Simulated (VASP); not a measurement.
# MgH2Se2O6 (P2_1/c) in VASP: electric field gradients with r2SCAN

Aim: the electric field gradients of MgH2Se2O6 with r2SCAN.

Everything below comes from runs of VASP 6.6.1. Logs are shortened: lines on timing, memory, paths and dates and some standing lists are left out, and cuts for length are marked.

## Step 1: The cell of the first run

The structure is monoclinic, space group P2_1/c (No. 14). Conventional cell: a = 5.689 Å, b = 5.327 Å, c = 10.801 Å, α = 90.00°, β = 120.94°, γ = 90.00°. Mg (site symmetry -1) has 6 O at 2.07 to 2.16 Å within 2.7 Å. Within 1.4 Å of H (site symmetry 1) lie 1 O at 1.02 Å. Within 2.2 Å of Se (site symmetry 1) lie 3 O at 1.68 to 1.85 Å. Within 2.2 Å of O (site symmetry 1) lie 1 Se at 1.68 Å and 1 Mg at 2.07 Å. O (site symmetry 1) has 1 H at 1.65 Å and 1 Se at 1.72 Å and 1 Mg at 2.11 Å within 2.2 Å. O (site symmetry 1) has 1 H at 1.02 Å within 1.4 Å.

## Step 2: Electric field gradients, r2SCAN

The input, POSCAR:

```
MgH2Se2O6
1.0
    5.6893810000      0.0000000000      0.0000000000
    0.0000000000      5.3265550000      0.0000000000
   -5.5537120000      0.0000000000      9.2635910000
Mg H Se O
2 4 4 12
Direct
    0.0000000000      0.5000000000      0.5000000000
    0.0000000000      0.0000000000      0.0000000000
    0.2985850000      0.0454270000      0.5284150000
    0.2985850000      0.4545730000      0.0284150000
    0.7014150000      0.9545730000      0.4715850000
    0.7014150000      0.5454270000      0.9715850000
    0.6832570000      0.3197840000      0.6648330000
    0.6832570000      0.1802160000      0.1648330000
    0.3167430000      0.6802160000      0.3351670000
    0.3167430000      0.8197840000      0.8351670000
    0.8299200000      0.0825030000      0.7829090000
    0.8299200000      0.4174970000      0.2829090000
    0.1700800000      0.9174970000      0.2170910000
    0.1700800000      0.5825030000      0.7170910000
    0.7498500000      0.2468290000      0.5307940000
    0.7498500000      0.2531710000      0.0307940000
    0.2501500000      0.7531710000      0.4692060000
    0.2501500000      0.7468290000      0.9692060000
    0.3187950000      0.2210940000      0.5699590000
    0.3187950000      0.2789060000      0.0699590000
    0.6812050000      0.7789060000      0.4300410000
    0.6812050000      0.7210940000      0.9300410000
```

The input, INCAR.step1:

```
SYSTEM = MgH2Se2O6
ALGO = Normal
EDIFF = 1E-4
ENCUT = 520
GGA = PE
ISMEAR = -1
LASPH = .TRUE.
LCHARG = .FALSE.
LREAL = Auto
LWAVE = .TRUE.
NBANDS = 69
NELM = 100
PREC = Accurate
SIGMA = 0.02
```

The input, INCAR.step2:

```
SYSTEM = MgH2Se2O6
ALGO = Normal
EDIFF = 1E-8
ENCUT = 520
ISIF = 2
ISMEAR = -1
ISTART = 1
LASPH = .TRUE.
LCHARG = .FALSE.
LEFG = .TRUE.
LMIXTAU = .TRUE.
LREAL = Auto
LWAVE = .FALSE.
METAGGA = R2SCAN
NBANDS = 69
NELM = 100
PREC = Accurate
SIGMA = 0.02
```

The input, KPOINTS:

```
k-points
0
G
  5 4 3
  0 0 0
```

Potentials or basis: VASP PAW PBE potentials, release 64 (Mg, H, Se, O).

Run with:

```console
cat potpaw_PBE.64/Mg/POTCAR potpaw_PBE.64/H/POTCAR potpaw_PBE.64/Se/POTCAR potpaw_PBE.64/O/POTCAR > POTCAR
cp INCAR.step1 INCAR
mpirun -np 1 vasp_std > vasp.out
cp INCAR.step2 INCAR
mpirun -np 1 vasp_std > vasp.out
```

OUTCAR:

```text
SYSTEM = MgH2Se2O6
   EDIFF = 1E-8
   ENCUT = 520
   ISIF = 2
   ISMEAR = -1
   ISTART = 1
   LASPH = .TRUE.
   LREAL = Auto
   METAGGA = R2SCAN
   NELM = 100
   PREC = Accurate

 ion  position               nearest neighbor table
   1  0.000  0.500  0.500-  12 2.07  14 2.07  15 2.11  17 2.11  19 2.16  21 2.16
   2  0.000  0.000  0.000-  11 2.07  13 2.07  16 2.11  18 2.11  20 2.16  22 2.16
   3  0.299  0.045  0.528-  19 1.02
   4  0.299  0.455  0.028-  20 1.02
   5  0.701  0.955  0.472-  21 1.02
   6  0.701  0.545  0.972-  22 1.02
   7  0.683  0.320  0.665-  11 1.68  15 1.72  19 1.85
   8  0.683  0.180  0.165-  12 1.68  16 1.72  20 1.85
   9  0.317  0.680  0.335-  13 1.68  17 1.72  21 1.85
  10  0.317  0.820  0.835-  14 1.68  18 1.72  22 1.85
  11  0.830  0.083  0.783-   7 1.68   2 2.07
  12  0.830  0.417  0.283-   8 1.68   1 2.07
  13  0.170  0.917  0.217-   9 1.68   2 2.07
  14  0.170  0.583  0.717-  10 1.68   1 2.07
  15  0.750  0.247  0.531-   7 1.72   1 2.11
  16  0.750  0.253  0.031-   8 1.72   2 2.11
  17  0.250  0.753  0.469-   9 1.72   1 2.11
  18  0.250  0.747  0.969-  10 1.72   2 2.11
  19  0.319  0.221  0.570-   3 1.02   7 1.85   1 2.16
  20  0.319  0.279  0.070-   4 1.02   8 1.85   2 2.16
  21  0.681  0.779  0.430-   5 1.02   9 1.85   1 2.16
  22  0.681  0.721  0.930-   6 1.02  10 1.85   2 2.16

  LATTYP: Found a simple monoclinic cell.
 ALAT       =     5.6893810000
 B/A-ratio  =     0.9362275088
 C/A-ratio  =     1.6283993654
 COS(beta)  =    -0.0146438301

  Lattice vectors:

 A1 = (   5.6893810000,   0.0000000000,   0.0000000000)
 A2 = (   0.0000000000,  -5.3265550000,   0.0000000000)
 A3 = (  -0.1356690000,   0.0000000000,  -9.2635910000)

Analysis of symmetry for initial positions (statically):
=====================================================================
 Subroutine PRICEL returns:
 Original cell was already a primitive cell.

 Routine SETGRP: Setting up the symmetry group for a
 simple monoclinic supercell.

 Subroutine GETGRP returns: Found  4 space group operations
 (whereof  2 operations were pure point group operations)
 out of a pool of  4 trial point group operations.

The static configuration has the point symmetry S_2 .
 The point group associated with its full space group is C_2h.

Analysis of symmetry for dynamics (positions and initial velocities):
=====================================================================
 Subroutine PRICEL returns:
 Original cell was already a primitive cell.

 Routine SETGRP: Setting up the symmetry group for a
 simple monoclinic supercell.

 Subroutine GETGRP returns: Found  4 space group operations
 (whereof  2 operations were pure point group operations)
 out of a pool of  4 trial point group operations.

The dynamic configuration has the point symmetry S_2 .
 The point group associated with its full space group is C_2h.

 Subroutine INISYM returns: Found  4 space group operations
 (whereof  2 operations are pure point group operations),
 and found     1 'primitive' translations

----------------------------------------------------------------------------------------

                                     Primitive cell

  volume of cell :     280.7313

  direct lattice vectors                    reciprocal lattice vectors
     5.689381000  0.000000000  0.000000000     0.175766046  0.000000000  0.105375334
     0.000000000  5.326555000  0.000000000     0.000000000  0.187738604  0.000000000
    -5.553712000  0.000000000  9.263591000     0.000000000  0.000000000  0.107949498

  length of vectors
     5.689381000  5.326555000 10.800825672     0.204933315  0.187738604  0.107949498

  position of ions in fractional coordinates (direct lattice)
     1.000000000  0.500000000  0.500000000
     0.000000000  0.000000000  0.000000000
[... 117 lines left out ...]
   LREAL  =      T    real-space projection
   EDIFFG = 0.1E-06   stopping-criterion for IOM
   NSW    =      0    number of steps for IOM
   IBRION =     -1    ionic relax: 0-MD 1-quasi-New 2-CG
   NFREE  =      0    steps in history (QN), initial steepest desc. (CG)
   ISIF   =      2    stress and relaxation
   ISYM   =      2    0-nonsym 1-usesym 2-fastsym
   POTIM  = 0.5000    time-step for ionic-motion
   TEBEG  =    0.0;   TEEND  =   0.0 temperature during run
   PSTRESS=    0.0 pullay stress
   NELECT =     104.0000    total number of electrons
   NUPDOWN=      -1.0000    fix difference up-down
   EMIN   =  10.00;   EMAX   =-10.00  energy-range for DOS
   EFERMI =   0.00;   METHOD = LEGACY
   ISMEAR =    -1;   SIGMA  =   0.02  broadening in eV -4-tet -1-fermi 0-gaus
   EFERMI_NEDOS =   21; number of points for ismear=-14 and -15
   IALGO  =     38    algorithm
   IMIX   =      4    mixing-type and parameters
     AMIX     =   0.40;   BMIX     =  1.00
     AMIX_MAG =   1.60;   BMIX_MAG =  1.00
  volume/ion in A,a.u.               =      12.76        86.11
  Fermi-wavevector in a.u.,A,eV,Ry     =   1.175770  2.221883 18.809168  1.382435
  Thomas-Fermi vector in A             =   2.312145
   LORBIT       =      0    0 simple, 1 ext, 2 COOP (PROOUT), +10 PAW based schemes
   METAGGA = R2SCAN    functional components
   LHFCALC =     F    Hartree Fock is set to
   AEXX    =    0.0000 exact exchange contribution
   IVDW    =     0    specifies the selected vdW correction
   LEPSILON=     F    determine dielectric tensor
   LRPA    =     F    only Hartree local field effects (RPA)
 non-spin polarized calculation
  energy-cutoff  :      520.00
  volume of cell :      280.73
 maximum number of plane-waves:      7583
 NGX is ok and might be reduce to    42
   NGX = 21   NGY = 19   NGZ = 41

 number of electron     104.0000015 magnetization

 Free energy of the ion-electron system (eV)
  ---------------------------------------------------
  ext. energy  EPLUGINS =         0.00000000
  ---------------------------------------------------
  free energy    TOTEN  =      -180.14053005 eV

  energy without entropy =     -180.14053005  energy(sigma->0) =     -180.14053005

 E-fermi :   0.3851     XC(G=0):  -9.4852

 val. band max:       -0.1551322509   @ k =   0.4000   0.5000   0.3333
 cond. band min:       4.5438417270   @ k =   0.4000   0.0000   0.3333
 fundamental gap:      4.6989739778
 Fermi energy:         0.3851190805

 k-point     1 :       0.0000    0.0000    0.0000
  band No.  band energies     occupation
      1     -21.2324      2.00000
      2     -20.9961      2.00000
      3     -20.8059      2.00000
      4     -20.6575      2.00000
      5     -19.3651      2.00000
      6     -19.3004      2.00000
[... 1597 lines left out ...]
     63       6.9821      0.00000
     64       6.9821      0.00000
 [bands above 64 left out]

------------------------ aborting loop because EDIFF is reached ----------------------------------------

  FORCE on cell =-STRESS in cart. coord.  units (eV):
  Direction    XX          YY          ZZ          XY          YZ          ZX
  --------------------------------------------------------------------------------------
  -------------------------------------------------------------------------------------
  Total       -9.0477942     -8.2945267     -9.4928627      0.0000000      0.0000000      0.3449375
  in kB      -51.6371770    -47.3381616    -54.1772526      0.0000000      0.0000000      1.9686123
  external PRESSURE =     -51.0508638 kB  Pullay stress =       0.0000000 kB

 VOLUME and BASIS-vectors are now :
 -----------------------------------------------------------------------------
  energy-cutoff  :      520.00
  volume of cell :      280.73
      direct lattice vectors                 reciprocal lattice vectors
     5.689381000  0.000000000  0.000000000     0.175766046  0.000000000  0.105375334
     0.000000000  5.326555000  0.000000000     0.000000000  0.187738604  0.000000000
    -5.553712000  0.000000000  9.263591000     0.000000000  0.000000000  0.107949498

 POSITION                                       TOTAL-FORCE (eV/Angst)
 -----------------------------------------------------------------------------------
     -2.77686      2.66328      4.63180         0.000000      0.000000      0.000000
      0.00000      0.00000      0.00000         0.000000      0.000000      0.000000
     -1.23590      0.24197      4.89502        -0.040616      0.291172      0.126249
      1.54096      2.42131      0.26322        -0.040616     -0.291172      0.126249
      1.37157      5.08459      4.36857         0.040616     -0.291172     -0.126249
     -1.40529      2.90525      9.00037         0.040616      0.291172     -0.126249
[... 14 lines left out ...]
      1.48731      4.14889      3.98372        -0.422761      0.168331     -0.000081
     -1.28955      3.84095      8.61552        -0.422761     -0.168331     -0.000081
 -----------------------------------------------------------------------------------
    total drift:                               -0.000000     -0.000000     -0.000000

  FREE ENERGIE OF THE ION-ELECTRON SYSTEM (eV)
  ---------------------------------------------------
  free  energy   TOTEN  =      -180.1405300474 eV

  energy  without entropy=     -180.1405300474  energy(sigma->0) =     -180.14053005

 Electric field gradients (V/A^2)
---------------------------------------------------------------------
 ion       V_xx      V_yy      V_zz      V_xy      V_xz      V_yz
---------------------------------------------------------------------
   1      -0.828     4.067    -3.239    -4.413     2.865    -0.449
   2      -0.828     4.067    -3.239     4.413     2.865     0.449
   3      -9.874    17.822    -7.948    -4.337    -0.525    13.003
   4      -9.874    17.822    -7.948     4.337    -0.525   -13.003
   5      -9.874    17.822    -7.948    -4.337    -0.525    13.003
   6      -9.874    17.822    -7.948     4.337    -0.525   -13.003
[... 14 lines left out ...]
  21      29.890    32.703   -62.593    20.440    85.709    79.152
  22      29.890    32.703   -62.593   -20.440    85.709   -79.152
---------------------------------------------------------------------

 Electric field gradients after diagonalization (V/A^2)
 (convention: |V_zz| > |V_xx| > |V_yy|)
----------------------------------------------------------------------
 ion       V_xx      V_yy      V_zz     asymmetry (V_yy - V_xx)/ V_zz
----------------------------------------------------------------------
   1      -5.711    -1.302     7.013       0.629
   2      -5.711    -1.302     7.013       0.629
   3     -13.778    -9.991    23.769       0.159
   4     -13.778    -9.991    23.769       0.159
   5     -13.778    -9.991    23.769       0.159
   6     -13.778    -9.991    23.769       0.159
[... 14 lines left out ...]
  21     124.422    10.993  -135.415       0.838
  22     124.422    10.993  -135.415       0.838
----------------------------------------------------------------------

           NMR quadrupolar parameters

 Cq : quadrupolar parameter    Cq=e*Q*V_zz/h
 eta: asymmetry parameters     (V_yy - V_xx)/ V_zz
 Q  : nuclear electric quadrupole moment in mb (millibarn)
----------------------------------------------------------------------
 ion       Cq(MHz)       eta       Q (mb)
----------------------------------------------------------------------
   1       0.017       0.629       1.000
   2       0.017       0.629       1.000
   3       0.057       0.159       1.000
   4       0.057       0.159       1.000
   5       0.057       0.159       1.000
   6       0.057       0.159       1.000
[... 14 lines left out ...]
  21      -0.327       0.838       1.000
  22      -0.327       0.838       1.000
----------------------------------------------------------------------
```

Wall time 44 min (1 thread of Intel Xeon Platinum 8259CL at 2.50GHz (Skylake/Cascade Lake), shared host); peak memory 0.56 GiB.

Results:

```yaml
Free_energy: -180.1405 eV
Pressure: -5.1 GPa
Largest_force: 0.693 eV/Å
Band_gap_on_the_k_mesh: 4.70 eV, indirect (least direct gap 4.82 eV)
```

Forces on the atoms (eV/Å):
```
Mg   0.000  0.000  0.000
Mg   0.000  0.000  0.000
H   -0.041  0.291  0.126
H   -0.041 -0.291  0.126
H    0.041 -0.291 -0.126
H    0.041  0.291 -0.126
Se   0.038 -0.671 -0.167
Se   0.038  0.671 -0.167
Se  -0.038  0.671  0.167
Se  -0.038 -0.671  0.167
O   -0.048  0.422 -0.332
O   -0.048 -0.422 -0.332
O    0.048 -0.422  0.332
O    0.048  0.422  0.332
O   -0.333  0.149  0.414
O   -0.333 -0.149  0.414
O    0.333 -0.149 -0.414
O    0.333  0.149 -0.414
O    0.423 -0.168  0.000
O    0.423  0.168  0.000
O   -0.423  0.168  0.000
O   -0.423 -0.168  0.000
```

Electric field gradients, principal values (V/Å²):
| atom | least | middle | greatest (by size) |
| --- | --- | --- | --- |
| 1 Mg | -1.302 | -5.711 | 7.013 |
| 2 Mg | -1.302 | -5.711 | 7.013 |
| 3 H | -9.991 | -13.778 | 23.769 |
| 4 H | -9.991 | -13.778 | 23.769 |
| 5 H | -9.991 | -13.778 | 23.769 |
| 6 H | -9.991 | -13.778 | 23.769 |
| 7 Se | 84.982 | 275.942 | -360.924 |
| 8 Se | 84.982 | 275.942 | -360.924 |
| 9 Se | 84.982 | 275.942 | -360.924 |
| 10 Se | 84.982 | 275.942 | -360.924 |
| 11 O | -63.607 | -80.050 | 143.656 |
| 12 O | -63.607 | -80.050 | 143.656 |
| 13 O | -63.607 | -80.050 | 143.656 |
| 14 O | -63.607 | -80.050 | 143.656 |
| 15 O | -61.491 | -87.801 | 149.292 |
| 16 O | -61.491 | -87.801 | 149.292 |
| 17 O | -61.491 | -87.801 | 149.292 |
| 18 O | -61.491 | -87.801 | 149.292 |
| 19 O | 10.993 | 124.422 | -135.415 |
| 20 O | 10.993 | 124.422 | -135.415 |
| 21 O | 10.993 | 124.422 | -135.415 |
| 22 O | 10.993 | 124.422 | -135.415 |

Caveat: without QUAD_EFG the Cq values of the log hold for a quadrupole moment of 1 mb, not for the nuclei; the PAW data sets were made with another functional, which shifts forces and pressure a little.
